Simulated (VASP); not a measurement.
**Which magnetic order does AlCr2C take?**

Aim: compare collinear orders of AlCr2C. The start is a computed cell from the Materials Project.

Program: VASP 6.6.1. Level of theory: PBE, DFT+U (Cr d 5 eV), spin-polarised, from parallel moments; plane waves and PAW (Cr, Al, C), in the first sound run; inputs show where later runs differ. Results are calculated unless marked as measured.

Report form: the programs' logs are mostly left out.

**1. Set-up**

The structure is hexagonal, space group P6_3/mmc (No. 194). The conventional cell has a = 2.825 Å, b = 2.825 Å, c = 12.601 Å, α = 90.00°, β = 90.00°, γ = 120.00°. Cr has 3 C at 1.95 Å and 3 Al at 2.64 Å nearest. Nearest to Al lie 6 Cr at 2.64 Å and 6 Al at 2.83 Å. Nearest to C lie 6 Cr at 1.95 Å. Farther neighbours are not listed.

**2. Magnetic order, start order fm, signs ++++**

Each run starts from other signs of the moments at the same geometry and cutoff; gentle mixing helps it keep them. Any wave vector in a name is a fraction of the reciprocal vectors of the first cell as typed.

Input file INCAR:

```
SYSTEM = AlCr2C
PREC = Normal
ENCUT = 480
EDIFF = 1E-06
NELM = 150
ISMEAR = 0
SIGMA = 0.05
LREAL = .FALSE.
ALGO = Normal
GGA = PE
NBANDS = 33
ISPIN = 2
MAGMOM = 3 3 3 3 0 0 0 0
LDAU = .TRUE.
LDAUTYPE = 2
LDAUL = 2 -1 -1
LDAUU = 5 0 0
LDAUJ = 0 0 0
LDAUPRINT = 1
LASPH = .TRUE.
LMAXMIX = 4
LORBIT = 11
LWAVE = .FALSE.
LCHARG = .TRUE.
AMIX = 0.2
BMIX = 1E-04
AMIX_MAG = 0.8
BMIX_MAG = 1E-04
```

Input file POSCAR:

```
AlCr2C
1.0
    2.8251010646      0.0000000000      0.0000000000
   -1.4125505323      2.4466092902      0.0000000000
    0.0000000000      0.0000000000     12.6013736800
Cr Al C
4 2 2
Direct
    0.3333333333      0.6666666667      0.0850588400
    0.6666666667      0.3333333333      0.5850588400
    0.6666666667      0.3333333333      0.9149411600
    0.3333333333      0.6666666667      0.4149411600
    0.3333333333      0.6666666667      0.7500000000
    0.6666666667      0.3333333333      0.2500000000
    0.0000000000      0.0000000000      0.0000000000
    0.0000000000      0.0000000000      0.5000000000
```

Input file KPOINTS:

```
Automatic mesh
0
Gamma
7 7 2
0 0 0
```

The projector-augmented-wave data sets are Cr, Al and C (PBE family, release 64).

Started as:

```
$ mpirun -np 1 vasp_std
```

Wall time 39 s (1 MPI rank of Intel Xeon 6975P-C (Granite Rapids), shared host); peak memory 0.19 GiB.

The magnetic state follows from one typed start and may not be the lowest. The k-mesh is coarse for a metal. A U on the itinerant d states of such a compound is hard to justify; it moves the bands at the Fermi level and favours large moments. The data set Cr keeps the semicore shell frozen, which is cheaper and a little less accurate.

Numbers from this step:

```
electronic cycles                                 : 18
electrons                                         : 38
free energy (TOTEN)                               : -45.45 eV
energy at zero smearing                           : -45.44 eV
Fermi energy                                      : 8.23 eV
moment of the cell, from the last line of the log : 11.06 μB
labelled metallic, from the levels on this mesh   : yes
```

Spin moment in the PAW sphere by atom:

| atom | spin moment in the PAW sphere (μB) |
| --- | --- |
| Cr1 | 3.19 |
| Cr2 | 3.19 |
| Cr3 | 3.19 |
| Cr4 | 3.19 |
| Al5 | -0.13 |
| Al6 | -0.13 |
| C7 | -0.45 |
| C8 | -0.45 |

Force by atom:

| atom | x (eV/Å) | y (eV/Å) | z (eV/Å) | size |
| --- | --- | --- | --- | --- |
| Cr1 | 0.00 | 0.00 | 2.48 | 2.48 |
| Cr2 | 0.00 | 0.00 | 2.48 | 2.48 |
| Cr3 | 0.00 | 0.00 | -2.48 | 2.48 |
| Cr4 | 0.00 | 0.00 | -2.48 | 2.48 |
| Al5 | 0.00 | 0.00 | 0.00 | 0.00 |
| Al6 | 0.00 | 0.00 | 0.00 | 0.00 |
| C7 | 0.00 | 0.00 | 0.00 | 0.00 |
| C8 | 0.00 | 0.00 | 0.00 | 0.00 |

Spin density in the ac plane at fractional y = 0.333, with atoms of Cr and Al within 0.2 Å of it.

Ten even steps from '0' (-0.1 e/Å³) to '9' (2.6 e/Å³), each cell a mean:
```
000000012232210
000000136898631
000000135777531
000000001111100
000000000000000
000000000000000
000000000000000
000000000000000
000000012333210
000000236898632
000000124676421
000000001111100
000000000000000
011110000000000
011110000000000
000000000000000
000000000000000
000000000000000
000000000000000
000000000000000
000000000000000
011110000000000
000000000000000
000000000000000
```
Columns run along a (2.8 Å), rows up along c (12.6 Å). Atoms in or near the plane, at fractional coordinates: Cr at (0.67, 0.59), Cr at (0.67, 0.91), Al at (0.67, 0.25).

Valence density in the ac plane at fractional y = 0.333, with atoms of Cr and Al within 0.2 Å of it. It is the smooth field of the valence electrons, not physical close to the nuclei.

Ten steps, logarithmic in the rise over the least value, from '_' (0.0 e/Å³) to '@' (3.3 e/Å³), each cell a mean:
```
++********++++****######****++
++++====++++**##%%@@@@@@%%##**
============**##%%@@@@@@%%##**
================++++**++++====
==============================
==--------====================
====----======================
==============================
====----======++**######**++==
++========++**##@@@@@@@@@@##**
++++++++++++**##%%@@@@@@%%##**
************++++++++++++++++++
++********++++====------====++
++********++====----------====
==++++++++==========--========
==============================
====----======================
============----::..__..::----
====----======----::::::----==
====----======================
==============================
++++****++++====----------====
++********++====----------====
************++==============++
```
Columns run along a (2.8 Å), rows up along c (12.6 Å). Atoms in or near the plane, at fractional coordinates: Cr at (0.67, 0.59), Cr at (0.67, 0.91), Al at (0.67, 0.25).

The largest moment at the end is 3.19 μB, and the moments of the cell sum to 11.06 μB.

**3. Magnetic order, start order AFM 1, signs +--+**

This step: PBE, DFT+U (Cr d 5 eV), spin-polarised, from moments of both signs; plane waves and PAW (Cr, Al, C) (VASP 6.6.1).

INCAR, as its differences from that of step 2:

```diff
@@ -12,3 +12,3 @@
 ISPIN = 2
-MAGMOM = 3 3 3 3 0 0 0 0
+MAGMOM = 3 -3 -3 3 0 0 0 0
 LDAU = .TRUE.
```

POSCAR is that of step 2.

KPOINTS is that of step 2.

Started as:

```
$ mpirun -np 1 vasp_std
```

The job ended after 44 s (1 MPI rank; peak memory 0.19 GiB).

Numbers from this step:

| Item | Value |
| --- | --- |
| electronic cycles | 20 |
| free energy (TOTEN) | -45.57 eV |
| energy at zero smearing | -45.57 eV |
| Fermi energy | 8.514 eV |

Spin moment in the PAW sphere by atom:

| atom | spin moment in the PAW sphere (μB) |
| --- | --- |
| Cr1 | 3.15 |
| Cr2 | -3.15 |
| Cr3 | -3.15 |
| Cr4 | 3.15 |
| Al5 | 0.09 |
| Al6 | -0.09 |
| C7 | 0.00 |
| C8 | 0.00 |

Force by atom:

| atom | x (eV/Å) | y (eV/Å) | z (eV/Å) | size |
| --- | --- | --- | --- | --- |
| Cr1 | 0.00 | 0.00 | 1.74 | 1.74 |
| Cr2 | 0.00 | 0.00 | 1.74 | 1.74 |
| Cr3 | 0.00 | 0.00 | -1.74 | 1.74 |
| Cr4 | 0.00 | 0.00 | -1.74 | 1.74 |
| Al5 | 0.00 | 0.00 | 0.00 | 0.00 |
| Al6 | 0.00 | 0.00 | 0.00 | 0.00 |
| C7 | 0.00 | 0.00 | 0.00 | 0.00 |
| C8 | 0.00 | 0.00 | 0.00 | 0.00 |

Spin density in the ac plane at fractional y = 0.333, with atoms of Cr and Al within 0.2 Å of it.

Ten even steps from '_' (-2.5 e/Å³) to '@' (0.4 e/Å³), each cell a mean:
```
%%%%%%%%%%%%%%####**++**####%%
%%%%%%%%%%%%##++--..__..--++##
%%%%%%%%%%%%##**==::..::==**##
%%%%%%%%%%%%%%%%##########%%%%
%%%%%%%%%%%%%%%%%%%%%%%%%%%%%%
%%%%%%%%%%%%%%%%%%%%%%%%%%%%%%
%%%%%%%%%%%%%%%%%%%%%%%%%%%%%%
%%%%%%%%%%%%%%%%%%%%%%%%%%%%%%
%%%%%%%%%%%%%%##****++****##%%
%%%%%%%%%%%%##++--______--++##
%%%%%%%%%%%%##**==--::--==**##
%%%%%%%%%%%%%%%%##########%%%%
%%@@@@@@@@%%%%%%%%%%%%%%%%%%%%
@@@@@@@@@@@@@@%%%%%%%%%%%%%%@@
@@@@@@@@@@@@%%%%%%%%%%%%%%%%%%
%%%%%%%%%%%%%%%%%%%%%%%%%%%%%%
%%%%%%%%%%%%%%%%%%%%%%%%%%%%%%
%%%%%%%%%%%%%%%%%%%%%%%%%%%%%%
%%%%%%%%%%%%%%%%%%%%%%%%%%%%%%
%%%%%%%%%%%%%%%%%%%%%%%%%%%%%%
%%@@@@@@@@%%%%%%%%%%%%%%%%%%%%
@@@@@@@@@@@@@@%%%%%%%%%%%%%%@@
@@@@@@@@@@@@@@%%%%%%%%%%%%%%@@
%%%%@@@@%%%%%%%%%%%%%%%%%%%%%%
```
Columns run along a (2.8 Å), rows up along c (12.6 Å). Atoms in or near the plane, at fractional coordinates: Cr at (0.67, 0.59), Cr at (0.67, 0.91), Al at (0.67, 0.25).

Valence density in the ac plane at fractional y = 0.333, with atoms of Cr and Al within 0.2 Å of it. It is the smooth field of the valence electrons, not physical close to the nuclei.

Values in e/Å³, 24 rows by 15 columns, each cell a mean:
```
0.5 0.5 0.6 0.6 0.5 0.5 0.5 0.5 0.7 0.9 1.0 0.9 0.7 0.5 0.5
0.4 0.3 0.3 0.3 0.3 0.4 0.7 1.2 2.0 2.8 3.1 2.8 2.0 1.2 0.7
0.3 0.2 0.2 0.2 0.2 0.3 0.5 1.0 1.7 2.4 2.6 2.3 1.7 1.0 0.5
0.2 0.2 0.2 0.2 0.2 0.2 0.3 0.3 0.4 0.5 0.6 0.5 0.4 0.3 0.3
0.2 0.2 0.2 0.2 0.2 0.2 0.2 0.2 0.2 0.2 0.2 0.2 0.2 0.2 0.2
0.2 0.2 0.2 0.2 0.2 0.2 0.2 0.2 0.2 0.2 0.2 0.2 0.2 0.2 0.2
0.2 0.2 0.2 0.2 0.2 0.2 0.2 0.2 0.2 0.2 0.2 0.2 0.2 0.2 0.2
0.2 0.2 0.2 0.2 0.2 0.2 0.2 0.2 0.3 0.3 0.3 0.3 0.3 0.2 0.2
0.2 0.2 0.2 0.2 0.2 0.2 0.3 0.5 0.7 1.0 1.1 1.0 0.7 0.5 0.3
0.3 0.3 0.2 0.2 0.3 0.3 0.7 1.3 2.2 3.0 3.3 3.0 2.2 1.3 0.7
0.4 0.4 0.4 0.4 0.4 0.4 0.6 1.0 1.5 2.1 2.3 2.1 1.5 1.0 0.6
0.5 0.6 0.7 0.7 0.6 0.5 0.5 0.4 0.4 0.5 0.5 0.5 0.4 0.4 0.5
0.5 0.6 0.7 0.7 0.6 0.5 0.4 0.3 0.2 0.2 0.2 0.2 0.2 0.3 0.4
0.4 0.5 0.6 0.6 0.5 0.4 0.3 0.2 0.2 0.2 0.2 0.2 0.2 0.2 0.3
0.3 0.4 0.4 0.4 0.4 0.3 0.2 0.2 0.2 0.2 0.2 0.2 0.2 0.2 0.2
0.2 0.2 0.2 0.2 0.2 0.2 0.2 0.3 0.3 0.3 0.3 0.3 0.3 0.3 0.2
0.2 0.2 0.2 0.2 0.2 0.2 0.2 0.2 0.2 0.2 0.2 0.2 0.2 0.2 0.2
0.2 0.2 0.2 0.2 0.2 0.2 0.2 0.2 0.1 0.0 0.0 0.0 0.1 0.2 0.2
0.2 0.2 0.2 0.2 0.2 0.2 0.2 0.2 0.1 0.1 0.1 0.1 0.1 0.2 0.2
0.2 0.2 0.2 0.2 0.2 0.2 0.2 0.3 0.3 0.3 0.3 0.3 0.3 0.3 0.2
0.2 0.3 0.3 0.3 0.3 0.2 0.2 0.2 0.2 0.3 0.3 0.3 0.2 0.2 0.2
0.3 0.5 0.6 0.6 0.5 0.3 0.3 0.2 0.2 0.2 0.2 0.2 0.2 0.2 0.3
0.4 0.5 0.6 0.6 0.5 0.4 0.3 0.3 0.2 0.2 0.2 0.2 0.2 0.3 0.3
0.5 0.6 0.7 0.7 0.6 0.5 0.4 0.3 0.3 0.2 0.2 0.2 0.3 0.3 0.4
```
Columns run along a (2.8 Å), rows up along c (12.6 Å). Atoms in or near the plane, at fractional coordinates: Cr at (0.67, 0.59), Cr at (0.67, 0.91), Al at (0.67, 0.25).

The largest moment at the end is 3.15 μB, and the moments of the cell sum to 0.00 μB.

**4. Magnetic order, start order AFM 2, signs +-+-**

INCAR, as its differences from that of step 3:

```diff
@@ -12,3 +12,3 @@
 ISPIN = 2
-MAGMOM = 3 -3 -3 3 0 0 0 0
+MAGMOM = 3 -3 3 -3 0 0 0 0
 LDAU = .TRUE.
@@ -23,3 +23,3 @@
 LWAVE = .FALSE.
-LCHARG = .TRUE.
+LCHARG = .FALSE.
 AMIX = 0.2
```

POSCAR is that of step 3.

KPOINTS is that of step 3.

Started as:

```
$ mpirun -np 1 vasp_std
```

The job ended after 42 s (1 MPI rank; peak memory 0.2 GiB).

Spin moment in the PAW sphere by atom:

| atom | spin moment in the PAW sphere (μB) |
| --- | --- |
| Cr1 | 3.31 |
| Cr2 | -3.31 |
| Cr3 | 3.31 |
| Cr4 | -3.31 |
| Al5 | 0.00 |
| Al6 | 0.00 |
| C7 | -0.45 |
| C8 | 0.45 |

The largest moment at the end is 3.31 μB, and the moments of the cell sum to 0.00 μB.

**5. Magnetic order, start order AFM 3, signs ++--**

INCAR, as its differences from that of step 4:

```diff
@@ -12,3 +12,3 @@
 ISPIN = 2
-MAGMOM = 3 -3 3 -3 0 0 0 0
+MAGMOM = 3 3 -3 -3 0 0 0 0
 LDAU = .TRUE.
```

POSCAR is that of step 4.

KPOINTS is that of step 4.

Started as:

```
$ mpirun -np 1 vasp_std
```

Run time: 42 s. Hardware: 1 MPI rank; peak memory 0.2 GiB.

Spin moment in the PAW sphere by atom:

| atom | spin moment in the PAW sphere (μB) |
| --- | --- |
| Cr1 | 3.22 |
| Cr2 | 3.22 |
| Cr3 | -3.22 |
| Cr4 | -3.22 |
| Al5 | 0.00 |
| Al6 | 0.00 |
| C7 | 0.00 |
| C8 | 0.00 |

The largest moment at the end is 3.22 μB, and the moments of the cell sum to 0.00 μB.

**6. Magnetic order, start order ferri 4, signs +++-**

INCAR, as its differences from that of step 5:

```diff
@@ -12,3 +12,3 @@
 ISPIN = 2
-MAGMOM = 3 3 -3 -3 0 0 0 0
+MAGMOM = 3 3 3 -3 0 0 0 0
 LDAU = .TRUE.
```

POSCAR is that of step 5.

KPOINTS is that of step 5.

Started as:

```
$ mpirun -np 1 vasp_std
```

It took 69 s on 1 MPI rank; peak memory 0.2 GiB.

The largest moment at the end is 3.36 μB, and the moments of the cell sum to 5.64 μB.

**7. Comparing the runs**

Times are for 1 MPI rank of Intel Xeon 6975P-C (Granite Rapids), shared host. Results by setting:

| no. | start order | energy at zero smearing (eV) | moment of the cell, from the last line of the log (μB) | time | memory (GiB) |
| --- | --- | --- | --- | --- | --- |
| 1 | fm | -45.44 | 11.06 | 39 s | 0.19 |
| 2 | afm 1 | -45.57 | 0 | 44 s | 0.19 |
| 3 | afm 2 | -45.32 | 0 | 42 s | 0.2 |
| 4 | afm 3 | -45.47 | 0 | 42 s | 0.2 |
| 5 | ferri 4 | -45.46 | 5.638 | 69 s | 0.2 |

**8. No spin polarisation**

This step: PBE, DFT+U (Cr d 5 eV), no spin polarisation; plane waves and PAW (Cr, Al, C) (VASP 6.6.1).

A run without spin shows what magnetism as such gains.

INCAR, as its differences from that of step 6:

```diff
@@ -10,5 +10,3 @@
 GGA = PE
-NBANDS = 33
-ISPIN = 2
-MAGMOM = 3 3 3 -3 0 0 0 0
+NBANDS = 27
 LDAU = .TRUE.
```

POSCAR is that of step 6.

KPOINTS is that of step 6.

Started as:

```
$ mpirun -np 1 vasp_std
```

The job ended after 20 s (1 MPI rank; peak memory 0.16 GiB).

This run has no spin polarisation, so a moment on Cr, if there is one, isn't seen. A U on the itinerant d states of such a compound is hard to justify; it moves the bands at the Fermi level.

This step gave:

| Quantity | Value |
| --- | --- |
| electronic cycles | 21 |
| free energy (TOTEN) | -41.83 eV |
| energy at zero smearing | -41.82 eV |
| Fermi energy | 8.710 eV |

Force by atom:

| atom | x (eV/Å) | y (eV/Å) | z (eV/Å) | size |
| --- | --- | --- | --- | --- |
| Cr1 | 0.000 | 0.000 | 0.318 | 0.318 |
| Cr2 | 0.000 | 0.000 | 0.318 | 0.318 |
| Cr3 | 0.000 | 0.000 | -0.318 | 0.318 |
| Cr4 | 0.000 | 0.000 | -0.318 | 0.318 |
| Al5 | 0.000 | 0.000 | 0.000 | 0.000 |
| Al6 | 0.000 | 0.000 | 0.000 | 0.000 |
| C7 | 0.000 | 0.000 | 0.000 | 0.000 |
| C8 | 0.000 | 0.000 | 0.000 | 0.000 |

Energy at zero smearing: -41.82353 eV.

**9. Summary**

This step: collinear magnetic orders, PBE, DFT+U (Cr d 5 eV); plane waves and PAW (VASP 6.6.1).

This step runs nothing: it gathers the runs above.

This step gave:

```yaml
mean_moment_in_the_lowest_run: 3.148 μB
```

Orders, by row:

| order | signs | energy above the lowest (meV/magnetic atom) | total moment (μB) | mean moment on carriers (μB) | gap on the mesh (eV) | signs at the end, of the atoms given a moment |
| --- | --- | --- | --- | --- | --- | --- |
| fm | ++++ | 30.32 | 11.06 | 3.188 | 0 | ++++ |
| afm 1 | +--+ | 0 | 0 | 3.148 | 0 | +--+ |
| afm 2 | +-+- | 60.32 | 0 | 3.314 | 0 | +-+- |
| afm 3 | ++-- | 22.75 | 0 | 3.221 | 0 | ++-- |
| ferri 4 | +++- | 26.24 | 5.638 | 3.208 | 0 | +++- |
| nm |  | 935.5 | 0 | 0 | 0 | - |

**10. Magnetic order, other settings**

This step: PBE, DFT+U (Cr d 5 eV), spin-polarised, from parallel moments; plane waves and PAW (Cr, Al, C) (VASP 6.6.1).

The run is repeated with some settings moved, to see what they change.

Input file INCAR:

```
SYSTEM = AlCr2C
PREC = Normal
ENCUT = 480
EDIFF = 1E-05
NELM = 120
ISMEAR = 0
SIGMA = 0.05
LREAL = .FALSE.
ALGO = Fast
GGA = PE
NBANDS = 43
ISPIN = 2
MAGMOM = 3 3 3 3 0 0 0 0
LDAU = .TRUE.
LDAUTYPE = 2
LDAUL = 2 -1 -1
LDAUU = 5 0 0
LDAUJ = 0 0 0
LDAUPRINT = 1
LASPH = .TRUE.
LMAXMIX = 4
LORBIT = 11
LWAVE = .FALSE.
LCHARG = .FALSE.
```

POSCAR is that of step 8.

Input file KPOINTS:

```
Automatic mesh
0
Gamma
2 2 1
0 0 0
```

Started as:

```
$ mpirun -np 1 vasp_std
```

The job ended after 13 s (1 MPI rank; peak memory 0.16 GiB).

Settings moved on purpose: NBANDS = 43 and a k-mesh of 2×2×1 in place of 7×7×2. The run ended without an error; the comparison shows what it cost.

Against the run that it repeats, EDIFF, ALGO and AMIX also differ.

The two runs compared:

| quantity | this run | the run it repeats | difference |
| --- | --- | --- | --- |
| energy at zero smearing (eV) | -45.094 | -45.444 | 0.351 |
| free energy (TOTEN) (eV) | -45.094 | -45.447 | 0.353 |
| Fermi energy (eV) | 7.9942 | 8.23 | -0.236 |
| moment of the cell, from the last line of the log (μB) | 11.000 | 11.062 | -0.0612 |
| electronic cycles | 16 | 18 | -2 |

The two runs differ clearly in the free energy (TOTEN): -45.1 eV against -45.4 eV.

The total energy moves by 43.8 meV an atom.

**11. Summary of results**

```yaml
mean_moment_in_the_lowest_run: 3.15 μB
```

In words: The cell was run as typed, and forces of at least 1.6 eV/Å remain in every run with moments, against 0.3 without spin: they come with the moments that U brings, for which the cell was not relaxed. The lowest run started as afm 1 and holds 3.15 μB on average over the atoms that were given a moment; the next state, from afm 3, lies 22.8 meV a magnetic atom higher. It ends with the signs +--+ and a net moment of 0.00 μB a cell: opposed moments that cancel. The cell was not relaxed for each state; the pressures of the magnetic ones run from 44.4 to 47.5 GPa, which can move the order. No couplings are given: pair constants of the nearest shells miss the energies by 12 meV a magnetic atom. On this k mesh the moments and energy differences of a metal are not converged, and no denser mesh was tried, so the order found is tentative. No other collinear orders were tried, and their comparison leaves spin-orbit coupling out.

[Lines on the potential files, build, host, timing and source positions are cut from VASP's logs without a mark.]

[Logs are printed without paths, hosts, clocks, repeated set-up lines and the standing remarks that a program may print on its own settings, such as how far it seeks lower states.]

[Hosts, paths, dates, database ids (printed as entryN), source tags and the programs' standing remarks are cut or masked in the printed files.]

[In band tables of VASP the shares of atoms and orbitals are scaled to a sum of 1 inside the atoms' spheres.]

[Runs that stopped without an error message from VASP are left out.]
